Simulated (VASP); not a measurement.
# YbAlGa (P6_3/mmc) in VASP: further runs

The runs below take YbAlGa through single point, with PBEsol.

Everything below comes from runs of VASP 6.6.1. Logs are shortened: lines on timing, memory, paths and dates and some standing lists are left out, and cuts for length are marked.

**1. The cell of the first run**

The structure is hexagonal, space group P6_3/mmc (No. 194). The conventional cell has a = 4.556 Å, b = 4.556 Å, c = 7.152 Å, α = 90.00°, β = 90.00°, γ = 120.00°. Yb (site symmetry -3m) has 6 Al at 3.18 Å and 6 Ga at 3.18 Å and 2 Yb at 3.58 Å within 4.2 Å. Al (site symmetry -6m2) has 5 Ga at 2.63 to 3.58 Å and 6 Yb at 3.18 Å within 3.6 Å. Ga (site symmetry -6m2) has 5 Al at 2.63 to 3.58 Å and 6 Yb at 3.18 Å within 3.6 Å.

**2. Single point, PBEsol**

INCAR reads:

```
ALGO = Normal
EDIFF = 1E-6
ENCUT = 520
GGA = PS
ISIF = 2
ISMEAR = -1
LASPH = T
LCHARG = F
LREAL = F
LWAVE = F
NBANDS = 49
NELM = 80
PREC = Accurate
SIGMA = 0.15
```

KPOINTS reads:

```
k-points
0
Gamma
  4 4 2
```

POSCAR reads:

```
YbAlGa
1.0
    4.5559300000      0.0000000000      0.0000000000
   -2.2779650000      3.9455511179      0.0000000000
    0.0000000000      0.0000000000      7.1523320000
Yb Al Ga
2 2 2
Direct
    0.0000000000      0.0000000000      0.0000000000
    0.0000000000      0.0000000000      0.5000000000
    0.6666670000      0.3333330000      0.7500000000
    0.3333330000      0.6666670000      0.2500000000
    0.6666670000      0.3333330000      0.2500000000
    0.3333330000      0.6666670000      0.7500000000
```

Potentials or basis: VASP PAW PBE potentials, release 64 (Yb, Al, Ga_d).

The run is started by

```
cat potpaw_PBE.64/Yb/POTCAR potpaw_PBE.64/Al/POTCAR potpaw_PBE.64/Ga_d/POTCAR > POTCAR
mpirun -np 1 vasp_std > vasp.out
```

OUTCAR:

```text
EDIFF = 1E-6
   ENCUT = 520
   GGA = PS
   ISIF = 2
   ISMEAR = -1
   LASPH = T
   LREAL = F
   NELM = 80
   PREC = Accurate

 ion  position               nearest neighbor table
   1  0.000  0.000  0.000-   3 3.18   4 3.18   5 3.18   6 3.18   3 3.18   5 3.18   4 3.18   6 3.18
                             3 3.18   5 3.18   4 3.18   6 3.18   2 3.58   2 3.58
   2  0.000  0.000  0.500-   3 3.18   4 3.18   5 3.18   6 3.18   3 3.18   5 3.18   4 3.18   6 3.18
                             3 3.18   5 3.18   4 3.18   6 3.18   1 3.58   1 3.58
   3  0.667  0.333  0.750-   6 2.63   6 2.63   6 2.63   1 3.18   2 3.18   1 3.18   2 3.18   1 3.18
                             2 3.18
   4  0.333  0.667  0.250-   5 2.63   5 2.63   5 2.63   1 3.18   2 3.18   2 3.18   1 3.18   2 3.18
                             1 3.18
   5  0.667  0.333  0.250-   4 2.63   4 2.63   4 2.63   1 3.18   2 3.18   1 3.18   2 3.18   1 3.18
                             2 3.18
   6  0.333  0.667  0.750-   3 2.63   3 2.63   3 2.63   1 3.18   2 3.18   2 3.18   1 3.18   2 3.18
                             1 3.18

  LATTYP: Found a hexagonal cell.
 ALAT       =     4.5559300000
 C/A-ratio  =     1.5698950598

  Lattice vectors:

 A1 = (   4.5559300000,   0.0000000000,   0.0000000000)
 A2 = (  -2.2779650000,   3.9455511179,   0.0000000000)
 A3 = (   0.0000000000,   0.0000000000,   7.1523320000)

Analysis of symmetry for initial positions (statically):
=====================================================================
 Subroutine PRICEL returns:
 Original cell was already a primitive cell.

 Routine SETGRP: Setting up the symmetry group for a
 hexagonal supercell.

 Subroutine GETGRP returns: Found 24 space group operations
 (whereof 12 operations were pure point group operations)
 out of a pool of 24 trial point group operations.

The static configuration has the point symmetry D_3d.
 The point group associated with its full space group is D_6h.

Analysis of symmetry for dynamics (positions and initial velocities):
=====================================================================
 Subroutine PRICEL returns:
 Original cell was already a primitive cell.

 Routine SETGRP: Setting up the symmetry group for a
 hexagonal supercell.

 Subroutine GETGRP returns: Found 24 space group operations
 (whereof 12 operations were pure point group operations)
 out of a pool of 24 trial point group operations.

The dynamic configuration has the point symmetry D_3d.
 The point group associated with its full space group is D_6h.
[... 91 lines left out ...]
   LREAL  =      F    real-space projection
   EDIFFG = 0.1E-04   stopping-criterion for IOM
   NSW    =      0    number of steps for IOM
   IBRION =     -1    ionic relax: 0-MD 1-quasi-New 2-CG
   NFREE  =      0    steps in history (QN), initial steepest desc. (CG)
   ISIF   =      2    stress and relaxation
   ISYM   =      2    0-nonsym 1-usesym 2-fastsym
   POTIM  = 0.5000    time-step for ionic-motion
   TEBEG  =    0.0;   TEEND  =   0.0 temperature during run
   PSTRESS=    0.0 pullay stress
   NELECT =      80.0000    total number of electrons
   NUPDOWN=      -1.0000    fix difference up-down
   EMIN   =  10.00;   EMAX   =-10.00  energy-range for DOS
   EFERMI =   0.00;   METHOD = LEGACY
   ISMEAR =    -1;   SIGMA  =   0.15  broadening in eV -4-tet -1-fermi 0-gaus
   EFERMI_NEDOS =   21; number of points for ismear=-14 and -15
   IALGO  =     38    algorithm
   IMIX   =      4    mixing-type and parameters
     AMIX     =   0.40;   BMIX     =  1.00
     AMIX_MAG =   1.60;   BMIX_MAG =  1.00
  volume/ion in A,a.u.               =      21.43       144.60
  Fermi-wavevector in a.u.,A,eV,Ry     =   1.397636  2.641149 26.577430  1.953386
  Thomas-Fermi vector in A             =   2.520873
   LORBIT       =      0    0 simple, 1 ext, 2 COOP (PROOUT), +10 PAW based schemes
   GGA     = PS    functional components
   LHFCALC =     F    Hartree Fock is set to
   AEXX    =    0.0000 exact exchange contribution
   IVDW    =     0    specifies the selected vdW correction
   LEPSILON=     F    determine dielectric tensor
   LRPA    =     F    only Hartree local field effects (RPA)
 non-spin polarized calculation
  energy-cutoff  :      520.00
  volume of cell :      128.57
 maximum number of plane-waves:      3471
 NGX is ok and might be reduce to    36
   NGX = 17   NGY = 17   NGZ = 27

 number of electron      79.9999968 magnetization

 Free energy of the ion-electron system (eV)
  ---------------------------------------------------
  ext. energy  EPLUGINS =         0.00000000
  ---------------------------------------------------
  free energy    TOTEN  =       -25.82744661 eV

  energy without entropy =      -25.30204609  energy(sigma->0) =      -25.56474635

 E-fermi :   4.2305     XC(G=0): -10.6677

 val. band max:        4.1221429659   @ k =   0.5000   0.0000   0.5000
 cond. band min:       4.3840977496   @ k =   0.2500   0.0000   0.0000
 fundamental gap:      0.2619547837
 Fermi energy:         4.2304925503

 k-point     1 :       0.0000    0.0000    0.0000
  band No.  band energies     occupation
      1     -47.3583      2.00000
      2     -47.3491      2.00000
      3     -19.7756      2.00000
      4     -19.6263      2.00000
      5     -19.6263      2.00000
      6     -19.5953      2.00000
[... 405 lines left out ...]
     48       7.8476      0.00000
     49       9.0420      0.00000

------------------------ aborting loop because EDIFF is reached ----------------------------------------

  FORCE on cell =-STRESS in cart. coord.  units (eV):
  Direction    XX          YY          ZZ          XY          YZ          ZX
  --------------------------------------------------------------------------------------
  -------------------------------------------------------------------------------------
  Total       -4.7721086     -4.7721086     -2.6739765      0.0000000      0.0000000      0.0000000
  in kB      -59.4687095    -59.4687095    -33.3223626      0.0000000      0.0000000      0.0000000
  external PRESSURE =     -50.7532605 kB  Pullay stress =       0.0000000 kB

 VOLUME and BASIS-vectors are now :
 -----------------------------------------------------------------------------
  energy-cutoff  :      520.00
  volume of cell :      128.57
      direct lattice vectors                 reciprocal lattice vectors
     4.555930000  0.000000000  0.000000000     0.219494154  0.126725009  0.000000000
    -2.277965000  3.945551118  0.000000000     0.000000000  0.253450018  0.000000000
     0.000000000  0.000000000  7.152332000     0.000000000  0.000000000  0.139814539

 POSITION                                       TOTAL-FORCE (eV/Angst)
 -----------------------------------------------------------------------------------
      0.00000      0.00000      0.00000         0.000000      0.000000      0.000000
      0.00000      0.00000      3.57617         0.000000      0.000000      0.000000
      2.27797      1.31518      5.36425         0.000000     -0.000000      0.000000
     -0.00000      2.63037      1.78808         0.000000      0.000000      0.000000
      2.27797      1.31518      1.78808         0.000000      0.000000      0.000000
     -0.00000      2.63037      5.36425        -0.000000     -0.000000      0.000000
 -----------------------------------------------------------------------------------
    total drift:                                0.000000     -0.000000      0.000000

  FREE ENERGIE OF THE ION-ELECTRON SYSTEM (eV)
  ---------------------------------------------------
  free  energy   TOTEN  =       -25.8274466138 eV

  energy  without entropy=      -25.3020460911  energy(sigma->0) =      -25.56474635
```

OSZICAR:

```text
N       E                     dE             d eps       ncg     rms          rms(c)
DAV:   1     0.648439049388E+03    0.64844E+03   -0.28988E+04  1232   0.964E+03
DAV:   2     0.136294660421E+03   -0.51214E+03   -0.47683E+03  1201   0.119E+03
DAV:   3    -0.189988519328E+01   -0.13819E+03   -0.13408E+03  1021   0.296E+02
DAV:   4    -0.206920328540E+02   -0.18792E+02   -0.18252E+02  1297   0.105E+02
[... 48 lines left out ...]
DAV:  53    -0.258274482101E+02   -0.23781E-04   -0.49663E-04  1424   0.172E-01    0.269E-01
DAV:  54    -0.258274575932E+02   -0.93831E-05   -0.37027E-05  1223   0.128E-01    0.107E-01
DAV:  55    -0.258274456249E+02    0.11968E-04   -0.82651E-05  1230   0.191E-01    0.978E-02
DAV:  56    -0.258274460347E+02   -0.40975E-06   -0.15155E-05   978   0.101E-01    0.680E-02
DAV:  57    -0.258274466138E+02   -0.57913E-06   -0.83457E-06   804   0.974E-02
   1 F= -.25827447E+02 E0= -.25564746E+02  d E =-.525401E+00
```

Run time: 5.4 min. Hardware: 1 thread of Intel Xeon 6975P-C (Granite Rapids), shared host; peak memory 0.28 GiB.

What came out:

```yaml
Free_energy: -25.8274 eV
Pressure: -5.1 GPa
Band_gap_on_the_k_mesh: zero (bands 40 and 41 overlap by 0.89 eV)
```

Levels at points of the mesh, in eV from the Fermi level:
| k point | band 36 | band 37 | band 38 | band 39 | band 40 | band 41 | band 42 | band 43 | band 44 | band 45 |
| --- | --- | --- | --- | --- | --- | --- | --- | --- | --- | --- |
| (0.00, 0.00, 0.00) | -0.60 | -0.60 | 0.29 | 0.40 | 0.40 | 0.56 | 0.87 | 0.87 | 1.95 | 2.07 |
| (0.50, 0.00, 0.00) | -0.63 | -0.63 | -0.61 | -0.60 | -0.57 | -0.49 | 1.87 | 2.02 | 3.20 | 3.30 |
| (0.00, 0.00, 0.50) | -0.62 | -0.40 | -0.40 | -0.40 | -0.40 | 0.78 | 0.78 | 1.22 | 1.22 | 1.22 |
| (0.50, 0.00, 0.50) | -0.64 | -0.55 | -0.55 | -0.46 | -0.46 | -0.11 | -0.11 | 1.33 | 1.33 | 3.75 |

Caveat: the k points lie up to 0.44 Å⁻¹ apart, too coarse for converged energies and pressures of a metal; the PAW data sets were made with another functional, which shifts forces and pressure a little; spin-orbit coupling is left out, which moves the levels of the heavy elements.

**3. Single point, PBEsol**

INCAR reads:

```
SYSTEM = YbAlGa
ALGO = Normal ; EDIFF = 1E-7
ENCUT = 520 ; GGA = PS
ISIF = 2 ; ISMEAR = -1
LASPH = .TRUE. ; LCHARG = .FALSE.
LREAL = .FALSE. ; LWAVE = .FALSE.
NBANDS = 49 ; NELM = 80
PREC = Accurate ; SIGMA = 0.15
```

KPOINTS reads:

```
k-points
0
G
  5 5 3
  0 0 0
```

POSCAR is that of step 2.

Potentials or basis: VASP PAW PBE potentials, release 64 (Yb, Al, Ga_d).

The run is started by

```
cat potpaw_PBE.64/Yb/POTCAR potpaw_PBE.64/Al/POTCAR potpaw_PBE.64/Ga_d/POTCAR > POTCAR
mpirun -np 1 vasp_std > vasp.out
```

Run time: 5.9 min. Hardware: 1 thread of Intel Xeon 6975P-C (Granite Rapids), shared host; peak memory 0.28 GiB.

The run converged. Its results:

| Property | Result |
| --- | --- |
| Free energy | -25.8385 eV |
| Pressure | -4.4 GPa |
| Band gap on the k mesh | zero (bands 40 and 41 overlap by 0.81 eV) |

Stress tensor (GPa, compression positive):
```
-4.73  0.00  0.00
 0.00 -4.73  0.00
 0.00  0.00 -3.70
```

Levels at points of the mesh, in eV from the Fermi level:
```tsv
k point	band 37	band 38	band 39	band 40	band 41	band 42	band 43	band 44
(0.00, 0.00, 0.00)	-0.62	0.20	0.29	0.29	0.46	0.75	0.75	1.81
```

Caveat: the cell stands under tension; the PAW data sets were made with another functional, which shifts forces and pressure a little; spin-orbit coupling is left out, which moves the levels of the heavy elements. Spin polarisation is off, so any magnetic state and its effect on volume and gap are missing.

**4. Single point, PBEsol**

INCAR reads:

```
ALGO = Normal
EDIFF = 1E-6
ENCUT = 520
GGA = PS
ISIF = 2
ISMEAR = -1
LASPH = True
LCHARG = True
LELF = True
LREAL = False
LVHAR = True
LWAVE = False
NBANDS = 49
NELM = 80
PREC = Accurate
SIGMA = 0.15
```

KPOINTS reads:

```
k-points
0
Gamma
  6 6 3
```

POSCAR is that of step 3.

Potentials or basis: VASP PAW PBE potentials, release 64 (Yb, Al, Ga_d).

The run is started by

```
cat potpaw_PBE.64/Yb/POTCAR potpaw_PBE.64/Al/POTCAR potpaw_PBE.64/Ga_d/POTCAR > POTCAR
mpirun -np 1 vasp_std > vasp.out
```

OUTCAR:

```text
EDIFF = 1E-6
   ENCUT = 520
   GGA = PS
   ISIF = 2
   ISMEAR = -1
   LASPH = True
   LREAL = False
   NELM = 80
   PREC = Accurate

 ion  position               nearest neighbor table
   1  0.000  0.000  0.000-   3 3.18   4 3.18   5 3.18   6 3.18   3 3.18   5 3.18   4 3.18   6 3.18
                             3 3.18   5 3.18   4 3.18   6 3.18   2 3.58   2 3.58
   2  0.000  0.000  0.500-   3 3.18   4 3.18   5 3.18   6 3.18   3 3.18   5 3.18   4 3.18   6 3.18
                             3 3.18   5 3.18   4 3.18   6 3.18   1 3.58   1 3.58
   3  0.667  0.333  0.750-   6 2.63   6 2.63   6 2.63   1 3.18   2 3.18   1 3.18   2 3.18   1 3.18
                             2 3.18
[... 931 lines left out ...]
  Total       -3.6988288     -3.6988288     -2.5073937      0.0000000      0.0000000      0.0000000
  in kB      -46.0937908    -46.0937908    -31.2464537      0.0000000      0.0000000      0.0000000
  external PRESSURE =     -41.1446785 kB  Pullay stress =       0.0000000 kB

 VOLUME and BASIS-vectors are now :
 -----------------------------------------------------------------------------
  energy-cutoff  :      520.00
  volume of cell :      128.57
      direct lattice vectors                 reciprocal lattice vectors
     4.555930000  0.000000000  0.000000000     0.219494154  0.126725009  0.000000000
    -2.277965000  3.945551118  0.000000000     0.000000000  0.253450018  0.000000000
     0.000000000  0.000000000  7.152332000     0.000000000  0.000000000  0.139814539

 POSITION                                       TOTAL-FORCE (eV/Angst)
 -----------------------------------------------------------------------------------
      0.00000      0.00000      0.00000        -0.000000      0.000000      0.000000
      0.00000      0.00000      3.57617        -0.000000      0.000000      0.000000
      2.27797      1.31518      5.36425         0.000000      0.000000      0.000000
     -0.00000      2.63037      1.78808         0.000000      0.000000      0.000000
      2.27797      1.31518      1.78808        -0.000000      0.000000     -0.000000
     -0.00000      2.63037      5.36425         0.000000     -0.000000      0.000000
 -----------------------------------------------------------------------------------
    total drift:                                0.000000     -0.000000      0.000000

  FREE ENERGIE OF THE ION-ELECTRON SYSTEM (eV)
  ---------------------------------------------------
  free  energy   TOTEN  =       -25.8263931692 eV

  energy  without entropy=      -25.3449429595  energy(sigma->0) =      -25.58566806
```

OSZICAR:

```text
N       E                     dE             d eps       ncg     rms          rms(c)
DAV:   1     0.664230841809E+03    0.66423E+03   -0.29187E+04  2132   0.977E+03
[... 38 lines left out ...]
DAV:  40    -0.258266779219E+02   -0.26996E-03   -0.52849E-04  1700   0.838E-01    0.415E-01
DAV:  41    -0.258264785423E+02    0.19938E-03   -0.10560E-04  1983   0.330E-01    0.207E-01
DAV:  42    -0.258264167636E+02    0.61779E-04   -0.23988E-05  1716   0.174E-01    0.120E-01
DAV:  43    -0.258264166762E+02    0.87468E-07   -0.11655E-04  1845   0.393E-01    0.910E-02
DAV:  44    -0.258264094180E+02    0.72582E-05   -0.32365E-05  2295   0.609E-02    0.918E-02
DAV:  45    -0.258263958792E+02    0.13539E-04   -0.45462E-06  1310   0.859E-02    0.741E-02
DAV:  46    -0.258263923494E+02    0.35298E-05   -0.72116E-06  1871   0.722E-02    0.193E-02
DAV:  47    -0.258263931692E+02   -0.81980E-06   -0.82181E-07  1010   0.315E-02
   1 F= -.25826393E+02 E0= -.25585668E+02  d E =-.481450E+00
```

stdout:

```text
POSCAR found type information on POSCAR YbAlGa
 POSCAR found :  3 types and       6 ions
 scaLAPACK will be used
 -----------------------------------------------------------------------------
|                                                                             |
|                                                                             |
|     You enforced a specific xc type in the INCAR file but a different       |
|     I HOPE YOU KNOW WHAT YOU ARE DOING!                                     |
|                                                                             |
 -----------------------------------------------------------------------------

 LDA part: xc-table for (Slater+PW92), standard interpolation
 POSCAR, INCAR and KPOINTS ok, starting setup
 FFT: planning ... GRIDC
 FFT: planning ... GRID_SOFT
 FFT: planning ... GRID
 WAVECAR not read
 entering main loop
```

Run time: 7.5 min. Hardware: 1 thread of Intel Xeon 6975P-C (Granite Rapids), shared host; peak memory 0.31 GiB.

What came out:

* Free energy: -25.8264 eV
* Pressure: -4.1 GPa
* Band gap on the k mesh: zero (bands 40 and 41 overlap by 0.81 eV)

Caveat: the cell stands under tension; the PAW data sets were made with another functional, which shifts forces and pressure a little; spin-orbit coupling is left out, which moves the levels of the heavy elements. Spin polarisation is off, so any magnetic state and its effect on volume and gap are missing.

**5. The runs side by side**

```tsv
k mesh	gap on the mesh (eV)	pressure (GPa)
4 × 4 × 2	none	-5.1
5 × 5 × 3	none	-4.4
6 × 6 × 3	none	-4.1
```

Alike in all rows: task single point; level PBEsol; potentials or basis VASP PAW PBE potentials, release 64 (Yb, Al, Ga_d); no spin polarisation; cell as given; cutoff (eV) 520; smearing fermi-dirac 0.15 eV.

Caveats: some runs use coarse meshes; the PAW data sets were made with another functional, which shifts forces and pressure a little; spin-orbit coupling is left out, which moves the levels of the heavy elements; the cell stands under tension (at least some runs).

Total energies depend on the potentials used, so only differences within one code and one set of settings carry meaning.
